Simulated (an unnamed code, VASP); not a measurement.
# Cross-check of RbFeSe2O8 between VASP and the unnamed code

Aim: how closely do two programs agree when they are given the same cell, functional and k mesh? The cell is taken from a series of runs on this material, whose earlier steps may have relaxed, scaled, displaced or heated it; both programs get it as it stands.

Calculated with the unnamed code; plane waves, with VASP 6.6.1 beside it; PBE0.

In doubt: where a d or f shell is part filled, a hybrid can land on a higher state, so the values of those runs are not to be relied on.

### Step 1. Set-up

It takes space group P321 (No. 150, trigonal). Conventional cell: a = 5.262 Å, b = 5.262 Å, c = 8.888 Å, α = 90.00°, β = 90.00°, γ = 120.00°. Nearest to Rb lie 12 O at 3.20 to 3.52 Å. Nearest to Fe lie 6 O at 1.99 Å. Nearest to Se lie 4 O at 1.63 to 1.66 Å. O has 1 Se at 1.63 Å and 3 Rb at 3.20 Å nearest. O has 1 Se at 1.66 Å and 1 Fe at 1.99 Å and 1 Rb at 3.52 Å nearest. Farther neighbours and most contacts between anions are not listed.

As a file:

```cif
data_structure
_symmetry_space_group_name_H-M 'P 1'
_symmetry_Int_Tables_number 1
_cell_length_a 5.2617
_cell_length_b 5.2617
_cell_length_c 8.8876
_cell_angle_alpha 90.000
_cell_angle_beta 90.000
_cell_angle_gamma 120.000
_cell_volume 213.09
loop_
_atom_site_label
_atom_site_type_symbol
_atom_site_fract_x
_atom_site_fract_y
_atom_site_fract_z
_atom_site_occupancy
Rb1 Rb 0.00000 0.00000 0.00000 1
Fe2 Fe 0.00000 0.00000 0.50000 1
Se3 Se 0.33333 0.66667 0.70366 1
Se4 Se 0.66667 0.33333 0.29634 1
O5 O 0.66667 0.33333 0.11275 1
O6 O 0.33333 0.66667 0.88725 1
O7 O 0.67159 0.77335 0.64361 1
O8 O 0.22665 0.89824 0.64361 1
O9 O 0.10176 0.32841 0.64361 1
O10 O 0.77335 0.67159 0.35639 1
O11 O 0.32841 0.10176 0.35639 1
O12 O 0.89824 0.22665 0.35639 1
```

### Step 2. The unnamed code: single point, PBE0

The unnamed code runs on its default PAW (the set named soft_2) files.

A single point takes one fixed geometry, so differences don't come from the geometry; what else differs is listed under the comparison.

The input, input.yaml:

```yaml
crystal:
  lattice:
    - [5.2616749624, 0.0, 0.0]
    - [-2.6308374812, 4.5567441839, 0.0]
    - [0.0, 0.0, 8.8875540007]
  atoms:
    - { symbol: Rb, position: [0.0, 0.0, 0.0] }
    - { symbol: Fe, position: [0.0, 0.0, 0.5], spin: 4.15 }
    - { symbol: Se, position: [0.3333333333, 0.6666666667, 0.7036582911] }
    - { symbol: Se, position: [0.6666666667, 0.3333333333, 0.2963417089] }
    - { symbol: O, position: [0.6666666667, 0.3333333333, 0.112747602] }
    - { symbol: O, position: [0.3333333333, 0.6666666667, 0.887252398] }
    - { symbol: O, position: [0.6715854785, 0.7733456209, 0.6436108539] }
    - { symbol: O, position: [0.2266543791, 0.8982398576, 0.6436108539] }
    - { symbol: O, position: [0.1017601424, 0.3284145215, 0.6436108539] }
    - { symbol: O, position: [0.7733456209, 0.6715854785, 0.3563891461] }
    - { symbol: O, position: [0.3284145215, 0.1017601424, 0.3563891461] }
    - { symbol: O, position: [0.8982398576, 0.2266543791, 0.3563891461] }
kpoints:
  mp_grid: { grid: [6, 6, 2] }
  band_path:
    path:
      - [0.0, 0.0, 0.0]
      - [0.5, 0.0, 0.0]
      - [0.33333333, 0.33333333, 0.0]
      - [0.0, 0.0, 0.5]
      - [0.5, 0.0, 0.5]
      - [0.33333333, 0.33333333, 0.5]
      - [0.0, 0.0, 0.35]
      - [0.1, 0.0, 0.0]
    npoints: 1
hamiltonian:
  xc: pbe0
scf:
  occupations: { method: gaussian, width: 0.02 }
  n_extra_bands: 10
output:
  eigenvalues: true
  populations: true
magnetization:
  spin_polarized: true
```

Launch:

```bash
$ dft run input.yaml --threads 4 --pin off --max-ram 16384MiB --backend cpu --events-out ev --progress --plain --runs-dir out
```

Numbers of over 12 decimals in the logs are rounded to 6 here.

Output:

```text
Warning: the band count 63 (scf.n_extra_bands) hosts the net moment |M| = 4.1500 μB (N_el = 105) but caps the reachable moment at 2·n_bands − N_el = 21.0000 μB, below the 67 bands that the automatic rule leaves for it — a moment growing past the seed, or the majority channel's smearing tail, pins there with fewer empty majority states than that count leaves; raise or omit scf.n_extra_bands unless the cap is intended
scf.n_extra_bands = 10 over 53 filled bands (N_el = 105.0): the run solves 63 bands
Engine: dft, aarch64-unknown-linux-gnu
Pseudopotentials: kind: paw
Pseudopotential: Rb, paw, valence charge 9, recommended cutoff 420 eV (normal), Rb.paw
Pseudopotential: Fe, paw, valence charge 16, recommended cutoff 420 eV (normal), Fe.paw
Pseudopotential: Se, paw, valence charge 16, recommended cutoff 420 eV (normal), Se.paw
Pseudopotential: O, paw, valence charge 6, recommended cutoff 420 eV (normal), O.paw
Functional definition: PBE0
  parameter a = 0.25
  parameter kappa = 0.804
  parameter beta = 0.066725
  exchange = (1 - a)*pbe_x(kappa = kappa, mu = beta*pi^2/3) + a*exact_x
  correlation = pbe_c(beta = beta)
Crystal: 12 atoms, lattice volume = 213.089 Å³
Basis set: ecut = 420 eV, 4139 PW (Γ)
Bands: 63, of which v1, the nominal top of the filled ones, is band 53 counted from 1 (52 counted from 0)
Symmetry: 6 space group operations
Space group: P321 (ITA 150), of the structure as read, at distance tolerance 6.0e-5 Å
Magnetic group: BNS 150.25 (UNI 1255), of the structure as read, at distance tolerance 6.0e-5 Å
k-points: 14 of 72 (time reversal used)
Non-local potential: Rb, projectors of the file, l = 0: 3, l = 1: 2, l = 2: 2
Non-local potential: Fe, projectors of the file, l = 0: 3, l = 1: 2, l = 2: 3, l = 3: 1
Non-local potential: Se, projectors of the file, l = 0: 2, l = 1: 2, l = 2: 3, l = 3: 1
Non-local potential: O, projectors of the file, l = 0: 2, l = 1: 2, l = 2: 1
PAW form: soft (Blöchl's): semilocal exchange-correlation on the pseudo side does not see the compensation charge
PAW frozen core: Rb, regenerated for the run's functional, and the local potential with it (the file was generated under x = pbe(κ = 0.804, μ = 0.219515), c = pbe(β = 0.066725))
PAW frozen core: Fe, regenerated for the run's functional, and the local potential with it (the file was generated under x = pbe(κ = 0.804, μ = 0.219515), c = pbe(β = 0.066725))
PAW frozen core: Se, regenerated for the run's functional, and the local potential with it (the file was generated under x = pbe(κ = 0.804, μ = 0.219515), c = pbe(β = 0.066725))
PAW frozen core: O, regenerated for the run's functional, and the local potential with it (the file was generated under x = pbe(κ = 0.804, μ = 0.219515), c = pbe(β = 0.066725))
PAW one-centre angular grid: Rb, 110 points (default); XC on 64 Gauss nodes
PAW one-centre angular grid: Fe, 590 points (default); XC on 64 Gauss nodes
PAW one-centre angular grid: Se, 590 points (default); XC on 64 Gauss nodes
PAW one-centre angular grid: O, 110 points (default); XC on 64 Gauss nodes
Initial density: superposition of atomic densities (chi_scale 0.1, normalization cell, long waves kept (reshape's long-wave potential 0.38 eV rms))
Starting moments: Σ|m| = 4.15 μB on 1 of 12 sites
Initial wavefunctions: pseudopotential atomic-orbital guess
Functional: x = pbe(κ = 0.804, μ = 0.219515), c = pbe(β = 0.066725), warm-up for x = 0.75 pbe(κ = 0.804, μ = 0.219515) + 0.25 exact, c = pbe(β = 0.066725)
SCF iter   1: F=—  HF=-23229.750165 eV  |F-HF|=—  |Δ(HF+E_count)|=         —  Δρ=2.02e-1 (↑4.95e-2 ↓2.02e-1)  dr2=1.53e2  dr2_m=1.35e1  M=1.689 μB ∫|m|=1.748 μB  β_m=0.30  ethr=1.00e-1  ⟨swp⟩=8.5  Hψ=5576  notcnv=0
preconditioner: auto → none  [metal: Δε(μ)=0.013 eV  Ē_g=12.598 eV  σ=0.020 eV  W_gap=0.34  n_scr=42 (ndim 8)  ℏωp=22.0 eV  f_vac=0.205  D(μ)=9.83/eV (n_scr^D=98)  sad-step TF]
SCF iter   2: F=—  HF=-23224.584058 eV  |F-HF|=—  |Δ(HF+E_count)|=    5.17e0  Δρ=9.30e-2 (↑5.35e-2 ↓9.30e-2)  dr2=3.53e1  dr2_m=1.69e0  M=4.972 μB ∫|m|=4.983 μB  β_m=1.00  ethr=1.00e-1  ⟨swp⟩=3.3  Hψ=3862  notcnv=0  defer=1
SCF iter   3: F=—  HF=-23216.975671 eV  |F-HF|=—  |Δ(HF+E_count)|=    7.61e0  Δρ=4.07e-2 (↑2.64e-2 ↓4.07e-2)  dr2=6.78e0  dr2_m=2.19e-1  M=5.000 μB ∫|m|=5.017 μB  β_m=1.00  ethr=3.36e-2  ⟨swp⟩=5.9  Hψ=4305  notcnv=0  defer=4
SCF iter   4: F=—  HF=-23216.187644 eV  |F-HF|=—  |Δ(HF+E_count)|=   7.88e-1  Δρ=1.28e-2 (↑1.28e-2 ↓1.21e-2)  dr2=7.32e-1  dr2_m=2.19e-2  M=5.000 μB ∫|m|=5.017 μB  β_m=0.30  ethr=6.46e-3  ⟨swp⟩=5.8  Hψ=4598  notcnv=0  defer=23
SCF iter   5: F=—  HF=-23216.545294 eV  |F-HF|=—  |Δ(HF+E_count)|=   3.58e-1  Δρ=7.21e-3 (↑7.20e-3 ↓7.21e-3)  dr2=1.40e-1  dr2_m=3.63e-2  M=5.000 μB ∫|m|=5.019 μB  β_m=0.30  ethr=6.97e-4  ⟨swp⟩=6.1  Hψ=4487  notcnv=0  defer=48
[...]
Initial density: handed on by an earlier stage of this run
Starting moments: Σ|m| = 4.15 μB on 1 of 12 sites; this step starts from the density that it was given
Initial wavefunctions: those handed on with the density
Functional: x = 0.75 pbe(κ = 0.804, μ = 0.219515) + 0.25 exact, c = pbe(β = 0.066725)
Frozen-core exchange: fock
SCF iter   1: F=—  HF=-23220.588455 eV  |F-HF|=—  |Δ(HF+E_count)|=         —  Δρ=1.64e-2 (↑5.78e-3 ↓1.64e-2)  dr2=6.44e-1  dr2_m=1.86e-1  M=5.000 μB ∫|m|=5.096 μB  β_m=0.30  ethr=8.29e-8  ⟨swp⟩=14.2  Hψ=11150  notcnv=0
preconditioner: auto → none  [insulator: Δε(μ)=5.015 eV  Ē_g=16.552 eV  σ=0.020 eV  W_gap=1.00  n_scr=42 (ndim 8)  ℏωp=22.3 eV  f_vac=0.275  D(μ)=0.00/eV (n_scr^D=0)]
SCF iter   2: F=—  HF=-23220.586256 eV  |F-HF|=—  |Δ(HF+E_count)|=   2.20e-3  Δρ=1.02e-2 (↑8.39e-3 ↓1.02e-2)  dr2=1.21e-1  dr2_m=1.39e-1  M=5.000 μB ∫|m|=5.092 μB  β_m=0.42  ethr=8.29e-8  ⟨swp⟩=5.7  Hψ=8599  notcnv=0
SCF iter   3: F=—  HF=-23220.588151 eV  |F-HF|=—  |Δ(HF+E_count)|=   1.90e-3  Δρ=5.92e-3 (↑5.92e-3 ↓2.47e-3)  dr2=4.14e-2  dr2_m=2.24e-2  M=5.000 μB ∫|m|=5.086 μB  β_m=0.56  ethr=8.29e-8  ⟨swp⟩=5.7  Hψ=8151  notcnv=0
SCF iter   4: F=—  HF=-23220.589511 eV  |F-HF|=—  |Δ(HF+E_count)|=   1.36e-3  Δρ=4.06e-3 (↑1.24e-3 ↓4.06e-3)  dr2=3.90e-2  dr2_m=9.45e-3  M=5.000 μB ∫|m|=5.089 μB  β_m=0.51  ethr=8.29e-8  ⟨swp⟩=5.0  Hψ=7655  notcnv=0
SCF iter   5: F=—  HF=-23220.578616 eV  |F-HF|=—  |Δ(HF+E_count)|=   1.09e-2  Δρ=1.34e-3 (↑4.12e-4 ↓1.34e-3)  dr2=5.60e-3  dr2_m=5.88e-4  M=5.000 μB ∫|m|=5.086 μB  β_m=0.60  ethr=8.29e-8  ⟨swp⟩=5.0  Hψ=6733  notcnv=0
SCF iter   6: F=—  HF=-23220.577114 eV  |F-HF|=—  |Δ(HF+E_count)|=   1.50e-3  Δρ=1.58e-4 (↑1.58e-4 ↓1.37e-4)  dr2=2.47e-4  dr2_m=1.73e-6  M=5.000 μB ∫|m|=5.085 μB  β_m=0.54  ethr=8.29e-8  ⟨swp⟩=4.5  Hψ=6243  notcnv=0
SCF iter   7: F=-23220.577025 eV  HF=-23220.577031 eV  |F-HF|=5.56e-6  |Δ(HF+E_count)|=   8.32e-5  Δρ=4.65e-5 (↑4.65e-5 ↓3.84e-5)  dr2=7.23e-6  dr2_m=1.82e-6  M=5.000 μB ∫|m|=5.085 μB  ethr=8.29e-8  ⟨swp⟩=3.9  Hψ=4011  notcnv=0  defer=4
SCF 2 stopped early in 7 iterations: F = -23220.577025 eV  dr2 = 7.23e-6
  greatest PAW one-centre occupation: 1.004 electrons in one spin orbital (limit 2), on the Fe atom at site 1 (counted from 0), in its partial waves of l = 1
hybrid outer 1: dexx = +1.970e-1 eV, tail = 1.50e-3 eV
Frozen-core exchange: fock
SCF iter   1: F=—  HF=-23220.576953 eV  |F-HF|=—  |Δ(HF+E_count)|=         —  Δρ=7.44e-5 (↑7.44e-5 ↓5.96e-5)  dr2=2.06e-5  dr2_m=9.01e-7  M=5.000 μB ∫|m|=5.085 μB  β_m=0.30  ethr=7.13e-6  ⟨swp⟩=4.3  Hψ=3721  notcnv=0
preconditioner: auto → none  [insulator: Δε(μ)=4.405 eV  Ē_g=16.448 eV  σ=0.020 eV  W_gap=1.00  n_scr=42 (ndim 8)  ℏωp=22.3 eV  f_vac=0.281  D(μ)=0.00/eV (n_scr^D=0)]
SCF iter   2: F=—  HF=-23220.576974 eV  |F-HF|=—  |Δ(HF+E_count)|=   2.12e-5  Δρ=3.52e-5 (↑3.24e-5 ↓3.52e-5)  dr2=3.64e-6  dr2_m=5.97e-7  M=5.000 μB ∫|m|=5.085 μB  β_m=0.34  ethr=1.89e-8  ⟨swp⟩=4.1  Hψ=5644  notcnv=0
SCF iter   3: F=—  HF=-23220.576976 eV  |F-HF|=—  |Δ(HF+E_count)|=   1.89e-6  Δρ=2.66e-5 (↑1.67e-5 ↓2.66e-5)  dr2=1.56e-6  dr2_m=3.30e-7  M=5.000 μB ∫|m|=5.085 μB  β_m=0.54  ethr=3.20e-9  ⟨swp⟩=4.4  Hψ=4024  notcnv=0  defer=6
SCF iter   4: F=—  HF=-23220.576976 eV  |F-HF|=—  |Δ(HF+E_count)|=   2.27e-7  Δρ=1.63e-5 (↑1.42e-5 ↓1.63e-5)  dr2=1.34e-6  dr2_m=5.21e-8  M=5.000 μB ∫|m|=5.085 μB  β_m=0.49  ethr=1.47e-9  ⟨swp⟩=3.6  Hψ=4297  notcnv=0
SCF iter   5: F=—  HF=-23220.576976 eV  |F-HF|=—  |Δ(HF+E_count)|=   1.36e-7  Δρ=7.61e-6 (↑6.08e-6 ↓7.61e-6)  dr2=2.67e-7  dr2_m=1.50e-8  M=5.000 μB ∫|m|=5.085 μB  β_m=0.62  ethr=1.26e-9  ⟨swp⟩=3.2  Hψ=3456  notcnv=0  defer=16
iter 6 solved again at ethr=2.19e-11 eV; its pass at ethr=2.52e-10 eV (dr2=2.30e-8 eV) is discarded
SCF iter   6: F=-23220.576976 eV  HF=-23220.576976 eV  |F-HF|=2.02e-8  |Δ(HF+E_count)|=  2.69e-10  Δρ=2.44e-6 (↑1.82e-6 ↓2.44e-6)  dr2=2.41e-8  dr2_m=2.08e-9  M=5.000 μB ∫|m|=5.085 μB  ethr=2.19e-11  ⟨swp⟩=4.1  Hψ=8054  notcnv=0  defer=23
SCF 3 converged in 6 iterations: F = -23220.576976 eV  dr2 = 2.41e-8
hybrid outer 2: dexx = +1.104e-5 eV, tail = 7.07e-7 eV, Δε = 1.06e-2 eV (about 4.32e-4 eV left of the loop's levels)
NSCF: frozen V_eff on 8 k-points
this state was not tested for a lower state beside it, because the functional holds exact exchange (a hybrid, or Hartree-Fock), whose exchange loop this test does not read (fock_operator); the stability check (scf.self_checks: high) cannot read this state: a pseudopotential is PAW: the check reads norm-conserving sets alone
hybrid SCF converged: 2 outer / 13 inner (+13 warm-up), last move |dexx| = 1.10e-5 eV, tail = 7.07e-7 eV
Magnetization: 5.0000 μB (55.0000 up, 50.0000 down)
Absolute magnetization: 5.0846 μB (∫|ρ↑−ρ↓|, with the PAW one-centre terms)
Spin contamination: 0.0074 ħ² per cell (⟨S²⟩ above its minimum at these occupations)
Per-site moments (μB) at R_I (Å): [(0.000310734, 1.319517), (4.095535, 0.822578), (0.00863229, 0.673077), (0.00863229, 0.673077), (0.033449, 0.673077), (0.033449, 0.673077), (0.069953, 0.686347), (0.069953, 0.686347), (0.069953, 0.686347), (0.069953, 0.686347), (0.069953, 0.686347), (0.069953, 0.686347)]
Free energy (F): -23220.576977 eV
Frozen-core exchange: fock
Harris-Foulkes:  -23220.576977 eV  (|F-HF|=2.02e-8)
Internal energy: -23220.576977 eV  (E = F + TS)
E sigma→0 (E₀):  -23220.576977 eV
Fermi energy:    2.926196 eV
--- Per-component energies (eV) ---
  E_band       = -2117.966563
  E_kinetic    = 2160.154175
  E_local      = -17021.650551  (includes V_loc(G=0)·N_el)
  E_nonlocal   = -391.002461
  E_hartree    = 7439.978848
  E_xc         = -799.235207
  E_vxc        = -944.784630  (∫ρ·V_xc dr)
  E_exx        = -431.299640  (= α·E_x^exact, valence–valence)
  E_paw        = -8898.187896  (= ΣΔE_a)
  E_vpaw       = 61.922966  (= ΣTr[D̂ρ^β])
  E_aug_tail   = 0.019645  (compensation charges beyond the density's cutoff)
  E_ewald      = -5276.399168
  E_core_change = -2.954721  (= ΣΔE_core)
  E_smearing   = -0.000000  (= −TS)
  E_closure    = 0.000000  (closes the sum)
  Σ components = -23220.576977   (vs F -23220.576977, Δ=-3.64e-12)
--- Band table (eV; the first three rows and the last of 28) ---
  k-point 0 ↑: bands = [... 49 lower, -0.0601, 0.1503, 0.1503, 0.1721, 0.6357, 0.6357, 6.7026, 7.8054, ... 6 higher]
  k-point 1 ↑: bands = [... 49 lower, -0.0569, 0.0809, 0.0809, 0.1537, 0.7143, 0.7143, 7.0690, 7.5102, ... 6 higher]
  k-point 2 ↑: bands = [... 49 lower, -0.0085, 0.0631, 0.1418, 0.2610, 0.6069, 0.6392, 7.0846, 8.0755, ... 6 higher]
  k-point 13 ↓: bands = [... 49 lower, 0.4447, 5.3670, 5.3670, 5.5743, 6.1776, 6.1776, 9.3864, 9.3864, ... 6 higher]
--- Löwdin populations: 12 sites ---
  site symbol       q [e]    m [muB]
     0     Rb      8.1533     0.0014
     1     Fe     14.1383     4.2105
     2     Se     13.5960     0.0071
     3     Se     13.5960     0.0071
     4      O      6.8062     0.0412
     5      O      6.8062     0.0412
     6      O      6.8430     0.1075
     7      O      6.8430     0.1075
     8      O      6.8430     0.1075
     9      O      6.8430     0.1075
    10      O      6.8430     0.1075
    11      O      6.8430     0.1075
  spilling = 0.008058 (of n_electrons = 105.000000)
```

Wall time 9.1 min (4 threads of Arm Neoverse V2, shared host); peak memory 5.5 GiB.

(Part 1 of 2 ends here.)

[Lines on the potential files, build, host, timing and source positions are cut from VASP's logs without a mark.]

[Logs are printed without paths, hosts, clocks, repeated set-up lines and the standing remarks that a program may print on its own settings, such as how far it seeks lower states.]

[Hosts, paths, dates, database ids (printed as entryN), source tags and the programs' standing remarks are cut or masked in the printed files.]

[VASP runs that did not converge can be left out without a line of their own.]
